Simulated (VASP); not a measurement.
## BN (Qingsongite): energy above the lowest point, EXX+RPA against volume, fitted and tested on a withheld row

System: BN (Qingsongite), 1 N and 1 B in the cell, space group F-43m. From the study “BN (Qingsongite): exact exchange and RPA correlation”.

Method: exact exchange and RPA correlation on PBE orbitals, beside r2SCAN, beside HSE06; plane waves and PAW (VASP 6.6.1). PBE puts the volume 0.42 % below EXX+RPA, at roughly 1/19 of its cost. r2SCAN puts the volume 1.6 % below EXX+RPA, at roughly 1/10 of its cost. HSE06 puts the volume 2.8 % below EXX+RPA, at roughly 1/4 of its cost. Exact exchange and correlation are taken on one coarse mesh and aren't self-consistent; the correlation energy is extrapolated in the response cutoff by the program, which at the first volume adds -691 meV an atom to the value at the highest cutoff and varies with the volume; a small fit error says nothing about that part. NBANDS follows the largest plane-wave count of any k point, which rises in steps with the volume.

Results; the value marked ? is withheld:

```
volume (Å³/atom)  energy above the lowest point, EXX+RPA (meV/atom)
          5.5509                                              39.04
           5.728                                                  ?
          5.9052                                               0.00
          6.0824                                               0.84
          6.2595                                              13.71
```

Q: Fit the rows given and predict the energy above the lowest point, EXX+RPA at volume = 5.728 Å³/atom.

**Law.** Energy against volume follows the Birch–Murnaghan form, which is a polynomial in the Eulerian strain: second order (which fixes B′ at 4), a parabola in t = (V/5.9052)^(−2/3) − 1. In symbols, E = c0 + c1 t + c2 t², with energy above the lowest point, EXX+RPA in meV/atom.

**Fit.** Least squares on 4 rows gives c0 = -0.15522, c1 = 252.485 and c2 = 16119.6.

```
volume (Å³/atom)          t  computed     fit  computed − fit
          5.5509   0.042111     39.04  39.063          -0.023
          5.9052          0      0.00  -0.155           0.155
          6.0824  -0.019518      0.84   1.057          -0.217
          6.2595    -0.0381     13.71  13.624           0.086
```

The slope vanishes at t = -0.007832, so the minimum lies at V = 5.9052 × (1 + t)^(−3/2) = 5.975 Å³/atom. There B = V d²E/dV² = (4/9)(1 + t)² (d²E/dt²) / V = 378 GPa.

**Prediction.** At volume = 5.728 Å³/atom, t = 0.020519, so the law predicts 11.812 meV/atom. The computed value is 12.08 meV/atom, 0.268 above the prediction. The row lies between fitted rows, so this is an interpolation.

Wall times in the study that this comes from, which may hold more runs than are used here (VASP, PBE, BN, 2 atoms, k-mesh 6×6×6, cutoff 570 eV), all on 8 MPI ranks of Intel Xeon 6975P-C (Granite Rapids), shared host:

| run | bands | screening cutoff | runs | wall time |
| --- | --- | --- | --- | --- |
| SCF | – | – | 6 | 1 to 1.4 s each |
| empty bands | – | – | 5 | 1.6 to 2 s each |
| ALGO = ACFDT | 344 | 200 eV | 1 | 16 s |
| ALGO = ACFDT | 360 | 200 eV | 1 | 19 s |
| ALGO = ACFDT | 368 | 200 eV | 1 | 16 s |
| ALGO = ACFDT | 384 | 200 eV | 1 | 17 s |
| ALGO = ACFDT | 392 | 200 eV | 1 | 18 s |

Each time is that of one step. Some steps read the files of earlier runs, which need not all be listed here.

[Lines on the potential files, build, host, timing and source positions are cut from VASP's logs without a mark.]

[Logs are printed without paths, hosts, clocks, repeated set-up lines and the standing remarks that a program may print on its own settings, such as how far it seeks lower states.]

[Hosts, paths, dates, database ids (printed as entryN), source tags and the programs' standing remarks are cut or masked in the printed files.]

[Pressures printed for these runs are not shown converged in the cutoff: they can be off by several GPa and have the wrong sign.]
